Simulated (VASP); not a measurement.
# Band-edge properties of FeSb2

Wanted: where the band edges of FeSb2 lie, how heavy the carriers are and how strain moves the gap. The start is a cell from a database of measured crystal structures.

Program: VASP 6.6.1. Level of theory: PBEsol, spin-polarised from a ferromagnetic start; plane waves and PAW (Fe, Sb). Results are calculated unless marked as measured.

This is a report of a sequence of runs, with most program output left out.

## (1) Set-up

It takes space group Pnnm (No. 58, orthorhombic). The conventional cell has a = 5.823 Å, b = 6.523 Å, c = 3.194 Å, α = 90.00°, β = 90.00°, γ = 90.00°. Fe has 6 Sb at 2.57 to 2.59 Å nearest. Nearest to Sb lie 3 Fe at 2.57 to 2.59 Å. Farther neighbours are not listed.

As a file:

```xyz
6
Lattice="5.8230 0.0000 0.0000 0.0000 6.5230 0.0000 0.0000 0.0000 3.1940" Properties=species:S:1:pos:R:3 pbc="T T T"
Fe    0.0000    0.0000    0.0000
Fe    2.9115    3.2615    1.5970
Sb    1.0959    4.1989    0.0000
Sb    4.7271    2.3241    0.0000
Sb    4.0074    5.5856    1.5970
Sb    1.8156    0.9374    1.5970
```

## (2) Relaxation of the atoms

The cell is kept as given; the atoms are relaxed first, so that no residual force shifts the band edges.

Contents of INCAR:

```
SYSTEM = FeSb2
PREC = Accurate
ENCUT = 400
EDIFF = 1E-06
NELM = 100
ISMEAR = 0
SIGMA = 0.02
LREAL = .FALSE.
ALGO = Normal
GGA = PS
NBANDS = 32
ISPIN = 2
MAGMOM = 4 4 0 0 0 0
LASPH = .TRUE.
LMAXMIX = 4
LORBIT = 11
LWAVE = .FALSE.
LCHARG = .FALSE.
KPAR = 4
IBRION = 2
NSW = 40
ISIF = 2
EDIFFG = -0.005
```

Contents of POSCAR:

```
FeSb2
1.0
    5.8230000000      0.0000000000      0.0000000000
    0.0000000000      6.5230000000      0.0000000000
    0.0000000000      0.0000000000      3.1940000000
Fe Sb
2 4
Direct
    0.0000000000      0.0000000000      0.0000000000
    0.5000000000      0.5000000000      0.5000000000
    0.1882000000      0.6437000000      0.0000000000
    0.8118000000      0.3563000000      0.0000000000
    0.6882000000      0.8563000000      0.5000000000
    0.3118000000      0.1437000000      0.5000000000
```

Contents of KPOINTS:

```
Automatic mesh
0
Gamma
4 4 6
0 0 0
```

PAW data sets: Fe and Sb (PBE family, release 64).

The run is started by

```console
$ mpirun -np 4 vasp_std
```

Wall time 2.6 min (4 MPI ranks of AMD EPYC 9R45, shared host); peak memory 1.3 GiB.

The magnetic state follows from one typed start and may not be the lowest. The k-mesh is coarse for a metal. The PAW data sets were made with PBE, which is usual practice but a small mismatch for other functionals. The run keeps the 8 symmetry operations of its start, so it cannot find a distortion of lower symmetry.

Relaxation path:

```csv
step,energy less that of the first step (eV),largest force (eV/Å)
1,0.0000,0.4727
2,-0.0336,0.2583
3,-0.0474,0.0299
4,-0.0475,0.0149
5,-0.0475,0.0166
6,-0.0475,0.0116
7,-0.0476,0.0098
8,-0.0476,0.0031
```

The atoms that moved most (Å):

```csv
atom,dx,dy,dz,length
Sb6,-0.048,0.013,0.000,0.049
Sb3,0.048,0.013,0.000,0.049
Sb4,-0.048,-0.013,0.000,0.049
Sb5,0.048,-0.013,0.000,0.049
```

Final coordinates:

```xyz
6
Lattice="5.8230 0.0000 0.0000 0.0000 6.5230 0.0000 0.0000 0.0000 3.1940" Properties=species:S:1:pos:R:3 pbc="T T T"
Fe    0.0000    0.0000    0.0000
Fe    2.9115    3.2615    1.5970
Sb    1.1435    4.2116    0.0000
Sb    4.6795    2.3114    0.0000
Sb    4.0550    5.5729    1.5970
Sb    1.7680    0.9501    1.5970
```

Numbers from this step:

- SCF cycles: 54
- electrons: 36
- bands: 32
- irreducible k-points: 36
- symmetry operations: 8
- free energy (TOTEN): -36.59 eV
- energy at zero smearing: -36.59 eV
- Fermi energy: 8.227 eV
- pressure: -3.589 GPa
- moment of the cell, from the last line of the log: 1.333 μB
- metallic: yes

Spin moment in the PAW sphere by atom:

```csv
atom,spin moment in the PAW sphere (μB)
Fe1,0.805
Fe2,0.805
Sb3,-0.037
Sb4,-0.037
Sb5,-0.037
Sb6,-0.037
```

The relaxation ends 7.9 meV an atom lower, with a largest force of 0.0031 eV/Å.

## (3) Bands on a dense mesh

A dense even mesh and a path are solved together, since either alone can miss a band edge.

Edit INCAR of step 2 so:

```diff
@@ -10,3 +10,3 @@
 GGA = PS
-NBANDS = 32
+NBANDS = 42
 ISPIN = 2
@@ -19,5 +19,2 @@
 KPAR = 4
-IBRION = 2
-NSW = 40
 ISIF = 2
-EDIFFG = -0.005
```

Contents of POSCAR:

```
FeSb2
1.0
    5.8230000000      0.0000000000      0.0000000000
    0.0000000000      6.5230000000      0.0000000000
    0.0000000000      0.0000000000      3.1940000000
Fe Sb
2 4
Direct
    0.0000000000      0.0000000000      0.0000000000
    0.5000000000      0.5000000000      0.5000000000
    0.1963816060      0.6456513030      0.0000000000
    0.8036183940      0.3543486970      0.0000000000
    0.6963816060      0.8543486970      0.5000000000
    0.3036183940      0.1456513030      0.5000000000
```

Contents of KPOINTS:

```
Automatic mesh
0
Gamma
6 6 10
0 0 0
```

Contents of KPOINTS_OPT:

```
Line mode
24
Line-mode
Reciprocal
  0.00000000   0.00000000   0.00000000 GAMMA
  0.00000000   0.00000000   0.50000000 X

  0.00000000   0.00000000   0.50000000 X
  0.50000000   0.00000000   0.50000000 S

  0.50000000   0.00000000   0.50000000 S
  0.50000000   0.00000000   0.00000000 Y

  0.50000000   0.00000000   0.00000000 Y
  0.00000000   0.00000000   0.00000000 GAMMA

  0.00000000   0.00000000   0.00000000 GAMMA
  0.00000000   0.50000000   0.00000000 Z

  0.00000000   0.50000000   0.00000000 Z
  0.00000000   0.50000000   0.50000000 U

  0.00000000   0.50000000   0.50000000 U
  0.50000000   0.50000000   0.50000000 R

  0.50000000   0.50000000   0.50000000 R
  0.50000000   0.50000000   0.00000000 T

  0.50000000   0.50000000   0.00000000 T
  0.00000000   0.50000000   0.00000000 Z

  0.50000000   0.00000000   0.00000000 Y
  0.50000000   0.50000000   0.00000000 T

  0.00000000   0.50000000   0.50000000 U
  0.00000000   0.00000000   0.50000000 X

  0.50000000   0.00000000   0.50000000 S
  0.50000000   0.50000000   0.50000000 R
```

The run is started by

```console
$ mpirun -np 4 vasp_std
```

Elapsed: 7.4 min, on 4 MPI ranks; peak memory 3.4 GiB.

Numbers from this step:

| Item | Value |
| --- | --- |
| SCF cycles | 28 |
| bands | 42 |
| irreducible k-points | 96 |
| Fermi energy | 8.179 eV |
| pressure | -4.352 GPa |
| moment of the cell, from the last line of the log | 0.7623 μB |

Spin moment in the PAW sphere by atom:

```csv
atom,spin moment in the PAW sphere (μB)
Fe1,0.463
Fe2,0.463
Sb3,-0.023
Sb4,-0.023
Sb5,-0.023
Sb6,-0.023
```

Spin up. Electronic bands along the path, in eV, zero at the Fermi level; # counts the bands kept:

```csv
point,#15,#16,#17,#18,#19,#20,#21,#22
Γ,-0.72,-0.46,-0.44,-0.43,0.89,2.16,3.80,4.05
0.48 of the way,-0.88,-0.86,-0.73,-0.56,-0.18,1.01,1.28,1.96
X,-1.06,-1.06,-0.54,-0.54,-0.05,-0.05,1.37,1.37
0.52 of the way,-1.11,-1.11,-0.48,-0.48,-0.02,-0.02,1.19,1.19
S,-0.97,-0.97,-0.54,-0.54,0.06,0.06,1.12,1.12
0.52 of the way,-0.95,-0.95,-0.36,-0.36,1.08,1.08,1.81,1.81
Y,-0.51,-0.51,-0.49,-0.49,2.57,2.57,3.43,3.43
0.48 of the way,-0.53,-0.48,-0.46,-0.27,1.37,2.65,2.77,3.72
Γ,-0.72,-0.46,-0.44,-0.43,0.89,2.16,3.80,4.05
0.52 of the way,-0.48,-0.48,-0.45,-0.42,1.11,1.95,2.51,3.45
Z,-0.51,-0.51,-0.37,-0.37,1.92,1.92,2.56,2.56
0.48 of the way,-1.09,-1.09,-0.26,-0.26,0.39,0.39,2.26,2.26
U,-1.12,-1.12,-0.47,-0.47,-0.11,-0.11,0.56,0.56
0.48 of the way,-1.06,-1.06,-0.36,-0.36,-0.09,-0.09,1.26,1.26
R,-1.06,-1.06,-0.09,-0.09,0.20,0.20,2.09,2.09
0.52 of the way,-0.96,-0.96,-0.34,-0.34,0.41,0.41,1.35,1.35
T,-0.88,-0.88,-0.45,-0.45,0.83,0.83,3.00,3.00
0.48 of the way,-0.70,-0.70,-0.47,-0.47,1.23,1.23,3.51,3.51
Z,-0.51,-0.51,-0.37,-0.37,1.92,1.92,2.56,2.56
jump to Y,-0.51,-0.51,-0.49,-0.49,2.57,2.57,3.43,3.43
0.48 of the way,-0.80,-0.80,-0.47,-0.47,1.68,1.68,3.31,3.31
T,-0.88,-0.88,-0.45,-0.45,0.83,0.83,3.00,3.00
jump to U,-1.12,-1.12,-0.47,-0.47,-0.11,-0.11,0.56,0.56
0.48 of the way,-1.20,-1.20,-0.65,-0.65,-0.07,-0.07,0.96,0.96
X,-1.06,-1.06,-0.54,-0.54,-0.05,-0.05,1.37,1.37
jump to S,-0.97,-0.97,-0.54,-0.54,0.06,0.06,1.12,1.12
```

Of the projections kept (Fe, Sb), the largest for each band there; the rest of the weight can lie on other orbitals:

```csv
point,#15,#16,#17,#18,#19,#20,#21,#22
Γ,Fe 0.90,Fe 0.99,Fe 0.97,Fe 0.99,Fe 0.89,Sb 0.85,Sb 0.90,Fe 0.55
X,Fe 0.85,Fe 0.85,Fe 0.92,Fe 0.92,Fe 0.96,Fe 0.96,Fe 0.68,Fe 0.68
S,Fe 0.98,Fe 0.98,Fe 0.92,Fe 0.92,Fe 0.95,Fe 0.95,Fe 0.84,Fe 0.84
Y,Fe 0.68,Fe 0.68,Fe 0.98,Fe 0.98,Sb 0.65,Sb 0.65,Sb 0.55,Sb 0.55
Γ,Fe 0.90,Fe 0.99,Fe 0.97,Fe 0.99,Fe 0.89,Sb 0.85,Sb 0.90,Fe 0.55
Z,Fe 0.98,Fe 0.98,Fe 0.87,Fe 0.87,Fe 0.54,Fe 0.54,Sb 0.55,Sb 0.55
```

Spin down. The electronic bands at the labelled points (eV, zero at the Fermi level; # counts the bands kept):

```csv
point,#15,#16,#17,#18,#19,#20,#21,#22
Γ,-0.30,-0.14,-0.10,0.03,1.20,2.14,3.78,4.24
0.48 of the way,-0.59,-0.49,-0.45,-0.08,0.37,1.28,1.46,2.08
X,-0.86,-0.86,-0.12,-0.12,0.62,0.62,1.56,1.56
0.52 of the way,-0.84,-0.84,-0.11,-0.11,0.66,0.66,1.43,1.43
S,-0.66,-0.66,-0.15,-0.15,0.74,0.74,1.38,1.38
0.52 of the way,-0.61,-0.61,-0.07,-0.07,1.36,1.36,1.94,1.94
Y,-0.25,-0.25,-0.17,-0.17,2.66,2.66,3.56,3.56
0.48 of the way,-0.18,-0.17,-0.13,-0.09,1.59,2.64,2.85,3.74
Γ,-0.30,-0.14,-0.10,0.03,1.20,2.14,3.78,4.24
0.52 of the way,-0.16,-0.16,-0.15,0.00,1.37,2.13,2.50,3.51
Z,-0.20,-0.20,0.00,0.00,2.04,2.04,2.68,2.68
0.48 of the way,-0.74,-0.74,0.10,0.10,0.79,0.79,2.36,2.36
U,-0.75,-0.75,-0.49,-0.49,0.57,0.57,0.87,0.87
0.48 of the way,-0.71,-0.71,-0.30,-0.30,0.60,0.60,1.49,1.49
R,-0.68,-0.68,0.28,0.28,0.60,0.60,2.20,2.20
0.52 of the way,-0.96,-0.96,-0.10,-0.10,0.80,0.80,1.58,1.58
T,-0.90,-0.90,-0.12,-0.12,1.18,1.18,3.18,3.18
0.48 of the way,-0.38,-0.38,-0.15,-0.15,1.51,1.51,3.59,3.59
Z,-0.20,-0.20,0.00,0.00,2.04,2.04,2.68,2.68
jump to Y,-0.25,-0.25,-0.17,-0.17,2.66,2.66,3.56,3.56
0.48 of the way,-0.60,-0.60,-0.14,-0.14,1.89,1.89,3.44,3.44
T,-0.90,-0.90,-0.12,-0.12,1.18,1.18,3.18,3.18
jump to U,-0.75,-0.75,-0.49,-0.49,0.57,0.57,0.87,0.87
0.48 of the way,-0.98,-0.98,-0.29,-0.29,0.61,0.61,1.19,1.19
X,-0.86,-0.86,-0.12,-0.12,0.62,0.62,1.56,1.56
jump to S,-0.66,-0.66,-0.15,-0.15,0.74,0.74,1.38,1.38
```

Of the projections kept (Fe, Sb), the largest for each band there; the rest of the weight can lie on other orbitals:

```csv
point,#15,#16,#17,#18,#19,#20,#21,#22
Γ,Fe 0.91,Fe 0.99,Fe 0.99,Fe 0.97,Fe 0.90,Sb 0.85,Sb 0.90,Fe 0.58
X,Fe 0.84,Fe 0.84,Fe 0.93,Fe 0.93,Fe 0.97,Fe 0.97,Fe 0.73,Fe 0.73
S,Fe 0.98,Fe 0.98,Fe 0.93,Fe 0.93,Fe 0.97,Fe 0.97,Fe 0.86,Fe 0.86
Y,Fe 0.72,Fe 0.72,Fe 0.98,Fe 0.98,Sb 0.61,Sb 0.61,Sb 0.51,Sb 0.51
Γ,Fe 0.91,Fe 0.99,Fe 0.99,Fe 0.97,Fe 0.90,Sb 0.85,Sb 0.90,Fe 0.58
Z,Fe 0.97,Fe 0.97,Fe 0.87,Fe 0.87,Fe 0.55,Fe 0.55,Fe 0.51,Fe 0.51
```

Force by atom:

```csv
atom,x (eV/Å),y (eV/Å),z (eV/Å),size
Fe1,0.0000,0.0000,0.0000,0.0000
Fe2,0.0000,0.0000,0.0000,0.0000
Sb3,-0.0957,0.0229,0.0000,0.0984
Sb4,0.0957,-0.0229,0.0000,0.0984
Sb5,-0.0957,-0.0229,0.0000,0.0984
Sb6,0.0957,0.0229,0.0000,0.0984
```

At -4.4 GPa the cell is away from the equilibrium volume of this level: left free, it would shrink.

## (4) What came out

```json
{
  "gap, PBEsol": "none"
}
```

**Reading.** At this level the bands overlap or touch. Masses were not obtained, since there is no gap at this level. The strain response was not obtained, since there is no gap at this level.

[Lines on the potential files, build, host, timing and source positions are cut from VASP's logs without a mark.]

[Logs are printed without paths, hosts, clocks, repeated set-up lines and the standing remarks that a program may print on its own settings, such as how far it seeks lower states.]

[Hosts, paths, dates, database ids (printed as entryN), source tags and the programs' standing remarks are cut or masked in the printed files.]

[In band tables of VASP the shares of atoms and orbitals are scaled to a sum of 1 inside the atoms' spheres.]
